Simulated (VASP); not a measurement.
# A VASP study of Cr2SbP (r2SCAN + D3(BJ) + U): structure first, properties next, part 4 of 6

Wanted: the relaxed cell of Cr2SbP and its properties. The cell is invented: it takes the structure of a Materials Project entry for Cr2SbAs (space group 187 there), with some of its atoms replaced by other elements, volume scaled by an estimate. It may not be a known or stable phase.

VASP 6.6.1, plane waves and PAW; the level of theory is named at each step.

Still holding for the runs below: The magnetic state follows from one typed start and may not be the lowest. The k-mesh is coarse for a metal. A U on the itinerant d states of such a compound is hard to justify; it moves the bands at the Fermi level and favours large moments.

So far, moment of the cell, from the last line of the log (μB): step 2 (rough relaxation of the start cell) 7.12; step 3 (full relaxation (r2SCAN + D3(BJ) + U)) 7.31. The relaxed cell has a = 3.577, c = 7.117 Å (conventional setting).

## 5. Bands along the symmetry lines (r2SCAN + D3(BJ) + U)

Level of this step: r2SCAN with D3(BJ), DFT+U (Cr d 6.2 eV), spin-polarised from a ferromagnetic start; plane waves and PAW (Sb, Cr_pv, P); invented cell (VASP).

Levels along the symmetry lines show where the bands peak and cross; KPOINTS_OPT computes them in the converged potential.

Contents of INCAR:

```
SYSTEM = Cr2SbP
PREC = Accurate
ENCUT = 400
EDIFF = 1E-06
NELM = 100
ISMEAR = -1
SIGMA = 0.05
LREAL = .FALSE.
ALGO = Normal
METAGGA = R2SCAN
IVDW = 12
VDW_S6 = 1
VDW_S8 = 0.78981345
VDW_A1 = 0.49484001
VDW_A2 = 5.73083694
LASPH = .TRUE.
NBANDS = 38
ISPIN = 2
MAGMOM = -0.176 3.981 3.981 -0.478
LDAU = .TRUE.
LDAUTYPE = 2
LDAUL = -1 2 -1
LDAUU = 0 6.2 0
LDAUJ = 0 0 0
LDAUPRINT = 1
LMAXMIX = 4
LORBIT = 11
LWAVE = .FALSE.
LCHARG = .FALSE.
KPAR = 2
```

Contents of POSCAR:

```
Cr2SbP
1.0
    3.5773215348     -0.0000000376      0.0000000000
   -1.7886603286      3.0980508534      0.0000000000
    0.0000000000      0.0000000000      7.1173283687
Sb Cr P
1 2 1
Direct
    0.0000000000      0.0000000000      0.0000000000
    0.6666666700      0.3333333300      0.7078437096
    0.6666666700      0.3333333300      0.2921562904
    0.3333333300      0.6666666700      0.5000000000
```

Contents of KPOINTS:

```
Automatic mesh
0
Gamma
7 7 3
0 0 0
```

Contents of KPOINTS_OPT:

```
Line mode
16
Line-mode
Reciprocal
  0.00000000   0.00000000   0.00000000 GAMMA
  0.50000000   0.00000000   0.00000000 M

  0.50000000   0.00000000   0.00000000 M
  0.33333333   0.33333333   0.00000000 K

  0.33333333   0.33333333   0.00000000 K
  0.00000000   0.00000000   0.00000000 GAMMA

  0.00000000   0.00000000   0.00000000 GAMMA
  0.00000000   0.00000000   0.50000000 A

  0.00000000   0.00000000   0.50000000 A
  0.50000000   0.00000000   0.50000000 L

  0.50000000   0.00000000   0.50000000 L
  0.33333333   0.33333333   0.50000000 H

  0.33333333   0.33333333   0.50000000 H
  0.00000000   0.00000000   0.50000000 A

  0.50000000   0.00000000   0.50000000 L
  0.50000000   0.00000000   0.00000000 M

  0.33333333   0.33333333   0.00000000 K
  0.33333333   0.33333333   0.50000000 H
```

The projector-augmented-wave data sets are Sb, Cr_pv and P (PBE family, release 64).

On the command line:

```
$ mpirun -np 2 vasp_std
```

The program printed:

```text
[... set-up lines as in an earlier step ...]
 entering main loop
       N       E                     dE             d eps       ncg     rms          rms(c)
DAV:   1     0.268515418445E+03    0.26852E+03   -0.14920E+04  2536   0.732E+02
DAV:   2    -0.467750338092E+02   -0.31529E+03   -0.29929E+03  2530   0.262E+02
DAV:   3    -0.621548994427E+02   -0.15380E+02   -0.15111E+02  2948   0.661E+01
DAV:   4    -0.623751944584E+02   -0.22030E+00   -0.21793E+00  2954   0.800E+00
DAV:   5    -0.623794909319E+02   -0.42965E-02   -0.42919E-02  2772   0.116E+00    0.145E+01
DAV:   6    -0.594258354065E+02    0.29537E+01   -0.17916E+01  2644   0.334E+01    0.195E+01
DAV:   7    -0.595416523579E+02   -0.11582E+00   -0.24190E+00  2812   0.120E+01    0.770E+00
DAV:   8    -0.593373124691E+02    0.20434E+00   -0.80417E-01  3126   0.686E+00    0.358E+00
DAV:   9    -0.593998261894E+02   -0.62514E-01   -0.53103E-01  3068   0.440E+00    0.194E+00
DAV:  10    -0.593973832432E+02    0.24429E-02   -0.86817E-02  2680   0.224E+00    0.916E-01
DAV:  11    -0.593976885320E+02   -0.30529E-03   -0.17067E-02  3002   0.879E-01    0.425E-01
DAV:  12    -0.593998447182E+02   -0.21562E-02   -0.68877E-03  3096   0.378E-01    0.196E-01
DAV:  13    -0.594009485563E+02   -0.11038E-02   -0.18456E-03  2676   0.194E-01    0.127E-01
DAV:  14    -0.594011268283E+02   -0.17827E-03   -0.29440E-04  3096   0.105E-01    0.735E-02
DAV:  15    -0.594012171146E+02   -0.90286E-04   -0.18439E-04  2992   0.106E-01    0.341E-02
DAV:  16    -0.594012474951E+02   -0.30381E-04   -0.96630E-05  2806   0.467E-02    0.193E-02
DAV:  17    -0.594012714329E+02   -0.23938E-04   -0.24711E-05  2872   0.182E-02    0.723E-03
DAV:  18    -0.594012704964E+02    0.93652E-06   -0.17888E-06  2372   0.832E-03
   1 F= -.60391195E+02 E0= -.60385862E+02  d E =-.106653E-01  mag=     7.3061
 Start KPOINTS_OPT (optional k-point list driver)
k-point batch [1-16\144]
       N       E                     dE             ncg
DAV:   1    -0.348977542247E+03   -0.84481E+04     2600
DAV:   2    -0.527832542213E+04   -0.49293E+04     2512
DAV:   3    -0.552052950374E+04   -0.24220E+03     3110
DAV:   4    -0.552451260154E+04   -0.39831E+01     3018
DAV:   5    -0.552460710654E+04   -0.94505E-01     2720
DAV:   6    -0.552460952877E+04   -0.24222E-02     2938
DAV:   7    -0.552460963814E+04   -0.10938E-03     2878
DAV:   8    -0.552460964421E+04   -0.60647E-05     2774
DAV:   9    -0.552460964454E+04   -0.32912E-06     2194
[...]
k-point batch [129-144\144]
       N       E                     dE             ncg
DAV:   1    -0.494523896065E+03   -0.18287E+05     2632
DAV:   2    -0.535385729997E+04   -0.48593E+04     2564
DAV:   3    -0.559193199074E+04   -0.23807E+03     3106
DAV:   4    -0.559557130586E+04   -0.36393E+01     2948
DAV:   5    -0.559565125475E+04   -0.79949E-01     2632
DAV:   6    -0.559565336034E+04   -0.21056E-02     2816
DAV:   7    -0.559565345437E+04   -0.94026E-04     2572
DAV:   8    -0.559565345945E+04   -0.50813E-05     2506
DAV:   9    -0.559565345973E+04   -0.27993E-06     1924
```

The job ended after 3.7 min (2 MPI ranks of Intel Xeon 6975P-C (Granite Rapids), shared host; peak memory 0.5 GiB; 7.3 min of CPU time).

Parts of OUTCAR (step 5):

```text
   k-points           NKPTS =     16   k-points in BZ     NKDIM =     16   number of bands    NBANDS=     38

   NELECT =      34.0000    total number of electrons

atom =   2  type =  2  l = 2

 onsite density matrix

spin component  1

spin component  2

 occupancies and eigenvectors

  o =  0.0115  v =  0.0000  0.0000  0.0000  0.0000  0.0000 -0.2843  0.5101  0.0000 -0.1834  0.7908      0.0000  0.0000  0.0000  0.0000  0.0000  0.0000  0.0000  0.0000  0.0000  0.0000
  o =  0.0115  v =  0.0000  0.0000  0.0000  0.0000  0.0000 -0.7908 -0.1834 -0.0000 -0.5101 -0.2843      0.0000  0.0000  0.0000  0.0000  0.0000  0.0000  0.0000  0.0000  0.0000  0.0000
  o =  0.0151  v =  0.0000  0.0000  0.0000  0.0000  0.0000  0.0000  0.0000 -1.0000  0.0000  0.0000      0.0000  0.0000  0.0000  0.0000  0.0000  0.0000  0.0000  0.0000  0.0000  0.0000
  o =  0.0599  v =  0.0000  0.0000  0.0000  0.0000  0.0000  0.1834  0.7908  0.0000 -0.2843 -0.5101      0.0000  0.0000  0.0000  0.0000  0.0000  0.0000  0.0000  0.0000  0.0000  0.0000
  o =  0.0599  v =  0.0000  0.0000  0.0000  0.0000  0.0000 -0.5101  0.2843  0.0000  0.7908 -0.1834      0.0000  0.0000  0.0000  0.0000  0.0000  0.0000  0.0000  0.0000  0.0000  0.0000
  o =  0.6853  v = -0.1659 -0.8201  0.0000  0.2948  0.4616  0.0000  0.0000  0.0000  0.0000  0.0000      0.0000  0.0000  0.0000  0.0000  0.0000  0.0000  0.0000  0.0000  0.0000  0.0000
  o =  0.6853  v = -0.4616  0.2948 -0.0000  0.8201 -0.1659  0.0000  0.0000  0.0000  0.0000  0.0000      0.0000  0.0000  0.0000  0.0000  0.0000  0.0000  0.0000  0.0000  0.0000  0.0000
  o =  0.9027  v =  0.2948 -0.4616 -0.0000  0.1659 -0.8201  0.0000  0.0000  0.0000  0.0000  0.0000      0.0000  0.0000  0.0000  0.0000  0.0000  0.0000  0.0000  0.0000  0.0000  0.0000
  o =  0.9027  v =  0.8201  0.1659  0.0000  0.4616  0.2948  0.0000  0.0000  0.0000  0.0000  0.0000      0.0000  0.0000  0.0000  0.0000  0.0000  0.0000  0.0000  0.0000  0.0000  0.0000
  o =  0.9132  v =  0.0000  0.0000 -1.0000  0.0000  0.0000  0.0000  0.0000  0.0000  0.0000  0.0000      0.0000  0.0000  0.0000  0.0000  0.0000  0.0000  0.0000  0.0000  0.0000  0.0000

atom =   3  type =  2  l = 2

 onsite density matrix

spin component  1

spin component  2

 occupancies and eigenvectors

  o =  0.0115  v =  0.0000  0.0000  0.0000  0.0000  0.0000 -0.2843 -0.5101  0.0000  0.1834  0.7908      0.0000  0.0000  0.0000  0.0000  0.0000  0.0000  0.0000  0.0000  0.0000  0.0000
  o =  0.0115  v =  0.0000  0.0000  0.0000  0.0000  0.0000 -0.7908  0.1834 -0.0000  0.5101 -0.2843      0.0000  0.0000  0.0000  0.0000  0.0000  0.0000  0.0000  0.0000  0.0000  0.0000
  o =  0.0151  v =  0.0000  0.0000  0.0000  0.0000  0.0000  0.0000 -0.0000 -1.0000 -0.0000  0.0000      0.0000  0.0000  0.0000  0.0000  0.0000  0.0000  0.0000  0.0000  0.0000  0.0000
  o =  0.0599  v =  0.0000  0.0000  0.0000  0.0000  0.0000  0.1834 -0.7908  0.0000  0.2843 -0.5101      0.0000  0.0000  0.0000  0.0000  0.0000  0.0000  0.0000  0.0000  0.0000  0.0000
  o =  0.0599  v =  0.0000  0.0000  0.0000  0.0000  0.0000 -0.5101 -0.2843  0.0000 -0.7908 -0.1834      0.0000  0.0000  0.0000  0.0000  0.0000  0.0000  0.0000  0.0000  0.0000  0.0000
  o =  0.6853  v = -0.1659  0.8201  0.0000 -0.2948  0.4616  0.0000  0.0000  0.0000  0.0000  0.0000      0.0000  0.0000  0.0000  0.0000  0.0000  0.0000  0.0000  0.0000  0.0000  0.0000
  o =  0.6853  v = -0.4616 -0.2948 -0.0000 -0.8201 -0.1659  0.0000  0.0000  0.0000  0.0000  0.0000      0.0000  0.0000  0.0000  0.0000  0.0000  0.0000  0.0000  0.0000  0.0000  0.0000
  o =  0.9027  v =  0.2948  0.4616 -0.0000 -0.1659 -0.8201  0.0000  0.0000  0.0000  0.0000  0.0000      0.0000  0.0000  0.0000  0.0000  0.0000  0.0000  0.0000  0.0000  0.0000  0.0000
  o =  0.9027  v =  0.8201 -0.1659  0.0000 -0.4616  0.2948  0.0000  0.0000  0.0000  0.0000  0.0000      0.0000  0.0000  0.0000  0.0000  0.0000  0.0000  0.0000  0.0000  0.0000  0.0000
  o =  0.9132  v =  0.0000 -0.0000 -1.0000 -0.0000  0.0000  0.0000  0.0000  0.0000  0.0000  0.0000      0.0000  0.0000  0.0000  0.0000  0.0000  0.0000  0.0000  0.0000  0.0000  0.0000

 E-fermi :   7.2209

 spin component 1
 k-point     1 :       0.0000    0.0000    0.0000
  band No.  band energies     occupation
    ...
     15       3.9475      1.00000
     16       4.2503      1.00000
     17       4.2503      1.00000
     18       5.4697      1.00000
     19       5.4698      1.00000
     20       7.3035      0.16077
     21       9.6131      0.00000
     22       9.6131      0.00000
     23      10.1382      0.00000
     24      10.1587      0.00000
    ...

 k-point     2 :       0.1429    0.0000    0.0000
  band No.  band energies     occupation
    ...
     15       3.9654      1.00000
     16       4.1572      1.00000
     17       4.1633      1.00000
     18       5.1376      1.00000
     19       5.4710      1.00000
     20       7.9032      0.00000
     21       8.0149      0.00000
     22       9.1156      0.00000
     23       9.6630      0.00000
     24      10.1533      0.00000
    ...

 Edisp (eV)   -0.98992

  Total      -0.01290    -0.01290     0.03220    -0.00000     0.00000    -0.00000
  in kB      -0.26204    -0.26204     0.65402    -0.00000     0.00000    -0.00000
  external pressure =        0.04 kB  Pullay stress =        0.00 kB

 POSITION                                       TOTAL-FORCE (eV/Angst)
 -----------------------------------------------------------------------------------
      0.00000      0.00000      0.00000         0.000000      0.000000      0.000000
      1.78866      1.03268      5.03796        -0.000000     -0.000000      0.000560
      1.78866      1.03268      2.07937        -0.000000     -0.000000     -0.000560
      0.00000      2.06537      3.55866         0.000000     -0.000000      0.000000
 -----------------------------------------------------------------------------------
    total drift:                               -0.000033      0.000022      0.000000

  FREE ENERGIE OF THE ION-ELECTRON SYSTEM (eV)
  ---------------------------------------------------
  free  energy   TOTEN  =       -60.3911948158 eV

  energy  without entropy=      -60.3805295373  energy(sigma->0) =      -60.38586218

[... 12 parts as in an earlier step ...]

[... 14 further parts left out ...]
```

Spin-orbit coupling is off here; with elements this heavy it splits and shifts levels by tenths of an eV or more.

This step gave:

```
bands    : 38
pressure : 0.004331 GPa
```

Spin up. Electronic bands along the path, in eV, zero at the Fermi level; # counts the bands kept:

| point | #10 | #11 | #12 | #13 | #14 | #15 | #16 | #17 |
| --- | --- | --- | --- | --- | --- | --- | --- | --- |
| Γ | -2.97 | -1.75 | -1.75 | 0.08 | 2.39 | 2.39 | 2.92 | 2.94 |
| 0.47 of the way | -3.12 | -2.35 | -1.74 | -0.73 | 1.24 | 1.27 | 1.32 | 2.93 |
| M | -2.76 | -2.50 | -2.33 | -1.67 | -0.29 | -0.09 | 0.61 | 2.93 |
| 0.53 of the way | -2.74 | -2.60 | -2.45 | -1.56 | -0.96 | 0.03 | 0.69 | 1.30 |
| K | -2.72 | -2.66 | -2.59 | -2.36 | 0.14 | 0.20 | 0.34 | 0.40 |
| 0.53 of the way | -3.03 | -2.43 | -1.72 | -0.97 | -0.07 | 1.57 | 2.00 | 2.05 |
| Γ | -2.97 | -1.75 | -1.75 | 0.08 | 2.39 | 2.39 | 2.92 | 2.94 |
| 0.47 of the way | -2.93 | -1.84 | -1.84 | -0.66 | 2.59 | 2.59 | 2.93 | 2.94 |
| A | -2.86 | -1.97 | -1.97 | -1.39 | 2.91 | 2.91 | 2.93 | 2.94 |
| 0.53 of the way | -2.92 | -2.08 | -1.76 | -0.87 | 0.02 | 0.50 | 2.02 | 2.31 |
| L | -2.71 | -2.45 | -2.43 | -2.08 | 0.73 | 1.37 | 1.54 | 1.55 |
| 0.47 of the way | -2.52 | -2.45 | -2.36 | -1.86 | -0.23 | 0.06 | 1.27 | 2.08 |
| H | -2.72 | -2.42 | -1.91 | -1.77 | -1.18 | -0.92 | 1.66 | 2.87 |
| 0.53 of the way | -2.91 | -2.22 | -1.61 | -0.52 | -0.06 | 0.42 | 1.43 | 1.65 |
| A | -2.86 | -1.97 | -1.97 | -1.39 | 2.91 | 2.91 | 2.93 | 2.94 |
| jump to L | -2.71 | -2.45 | -2.43 | -2.08 | 0.73 | 1.37 | 1.54 | 1.55 |
| 0.53 of the way | -2.75 | -2.61 | -2.33 | -1.88 | 0.09 | 0.36 | 0.95 | 2.67 |
| M | -2.76 | -2.50 | -2.33 | -1.67 | -0.29 | -0.09 | 0.61 | 2.93 |
| jump to K | -2.72 | -2.66 | -2.59 | -2.36 | 0.14 | 0.20 | 0.34 | 0.40 |
| 0.53 of the way | -2.73 | -2.51 | -2.24 | -2.01 | -0.70 | -0.60 | 1.14 | 1.79 |
| H | -2.72 | -2.42 | -1.91 | -1.77 | -1.18 | -0.92 | 1.66 | 2.87 |

Of the projections kept (Sb, Cr, P), the largest for each band there; the rest of the weight can lie on other orbitals:

| point | #10 | #11 | #12 | #13 | #14 | #15 | #16 | #17 |
| --- | --- | --- | --- | --- | --- | --- | --- | --- |
| Γ | Cr 0.92 | Cr 1.00 | Cr 1.00 | Cr 0.40 | P 0.48 | P 0.48 | Cr 1.00 | Cr 1.00 |
| M | Cr 0.95 | Cr 0.66 | Cr 0.93 | Cr 1.00 | Cr 0.87 | Sb 0.46 | Cr 0.90 | Cr 1.00 |
| K | Cr 0.92 | Cr 0.88 | Cr 0.92 | Cr 0.85 | Cr 0.81 | Cr 0.84 | Cr 0.80 | Cr 0.80 |
| Γ | Cr 0.92 | Cr 1.00 | Cr 1.00 | Cr 0.40 | P 0.48 | P 0.48 | Cr 1.00 | Cr 1.00 |
| A | Cr 0.92 | Cr 0.97 | Cr 0.97 | Cr 0.79 | P 0.58 | P 0.58 | Cr 1.00 | Cr 1.00 |
| L | Cr 0.86 | Cr 0.90 | Cr 0.94 | Cr 0.93 | Cr 0.71 | Cr 0.59 | Cr 0.71 | Sb 0.60 |

Spin down. The electronic bands at the labelled points (eV, zero at the Fermi level; # counts the bands kept):

| point | #3 | #4 | #5 | #6 | #7 | #8 | #9 | #10 |
| --- | --- | --- | --- | --- | --- | --- | --- | --- |
| Γ | -1.05 | -0.55 | -0.55 | 2.41 | 2.69 | 2.69 | 4.69 | 4.69 |
| 0.47 of the way | -2.68 | -1.27 | -1.19 | -0.99 | 1.30 | 2.80 | 4.23 | 4.43 |
| M | -4.46 | -3.00 | -2.15 | -1.45 | 0.31 | 2.39 | 3.11 | 5.33 |
| 0.53 of the way | -4.18 | -2.84 | -2.63 | -2.06 | -1.68 | 3.35 | 3.91 | 4.89 |
| K | -3.86 | -3.58 | -3.13 | -2.59 | -2.05 | 3.73 | 3.93 | 4.73 |
| 0.53 of the way | -2.92 | -1.77 | -1.37 | -1.25 | 0.16 | 3.25 | 4.22 | 4.94 |
| Γ | -1.05 | -0.55 | -0.55 | 2.41 | 2.69 | 2.69 | 4.69 | 4.69 |
| 0.47 of the way | -2.00 | -0.52 | -0.52 | 2.48 | 2.48 | 3.15 | 4.75 | 4.75 |
| A | -3.73 | -0.49 | -0.49 | 2.27 | 2.27 | 3.92 | 4.85 | 4.85 |
| 0.53 of the way | -3.24 | -2.41 | -1.89 | -1.07 | 1.04 | 3.29 | 3.57 | 4.66 |
| L | -5.02 | -2.28 | -1.90 | -1.45 | 0.31 | 2.46 | 2.92 | 3.57 |
| 0.47 of the way | -4.78 | -2.45 | -2.38 | -1.73 | -1.23 | 2.61 | 3.29 | 4.39 |
| H | -3.98 | -3.85 | -3.81 | -1.84 | -1.59 | 2.69 | 3.78 | 5.14 |
| 0.53 of the way | -3.20 | -2.31 | -1.61 | -1.45 | 0.15 | 3.66 | 3.85 | 4.40 |
| A | -3.73 | -0.49 | -0.49 | 2.27 | 2.27 | 3.92 | 4.85 | 4.85 |
| jump to L | -5.02 | -2.28 | -1.90 | -1.45 | 0.31 | 2.46 | 2.92 | 3.57 |
| 0.53 of the way | -4.70 | -2.73 | -1.96 | -1.45 | 0.31 | 2.48 | 2.81 | 4.55 |
| M | -4.46 | -3.00 | -2.15 | -1.45 | 0.31 | 2.39 | 3.11 | 5.33 |
| jump to K | -3.86 | -3.58 | -3.13 | -2.59 | -2.05 | 3.73 | 3.93 | 4.73 |
| 0.53 of the way | -4.00 | -3.84 | -3.39 | -2.15 | -1.79 | 3.17 | 4.07 | 4.27 |
| H | -3.98 | -3.85 | -3.81 | -1.84 | -1.59 | 2.69 | 3.78 | 5.14 |

Of the projections kept (Sb, Cr, P), the largest for each band there; the rest of the weight can lie on other orbitals:

| point | #3 | #4 | #5 | #6 | #7 | #8 | #9 | #10 |
| --- | --- | --- | --- | --- | --- | --- | --- | --- |
| Γ | P 0.46 | P 0.70 | P 0.70 | Cr 0.89 | Sb 0.83 | Sb 0.83 | Cr 0.97 | Cr 0.97 |
| M | P 0.49 | P 0.56 | Sb 0.45 | P 0.75 | Sb 0.83 | Cr 0.92 | Cr 0.81 | Cr 0.49 |
| K | P 0.72 | Sb 0.85 | P 0.41 | P 0.73 | Sb 0.76 | Cr 0.91 | Cr 0.80 | Cr 0.84 |
| Γ | P 0.46 | P 0.70 | P 0.70 | Cr 0.89 | Sb 0.83 | Sb 0.83 | Cr 0.97 | Cr 0.97 |
| A | P 0.55 | P 0.74 | P 0.74 | Sb 0.70 | Sb 0.70 | Cr 0.94 | Cr 1.00 | Cr 1.00 |
| L | P 0.57 | P 0.67 | Sb 0.67 | P 0.75 | Sb 0.84 | Cr 0.87 | Cr 0.88 | Cr 0.83 |

There is no gap at this level.

(Part 4 of 6 ends here.)

[Lines on the potential files, build, host, timing and source positions are cut from VASP's logs without a mark.]

[Logs are printed without paths, hosts, clocks, repeated set-up lines and the standing remarks that a program may print on its own settings, such as how far it seeks lower states.]

[Hosts, paths, dates, database ids (printed as entryN), source tags and the programs' standing remarks are cut or masked in the printed files.]

[A measured line is paired with the nearest computed mode of its activity, which favours agreement.]

[In band tables of VASP the shares of atoms and orbitals are scaled to a sum of 1 inside the atoms' spheres.]
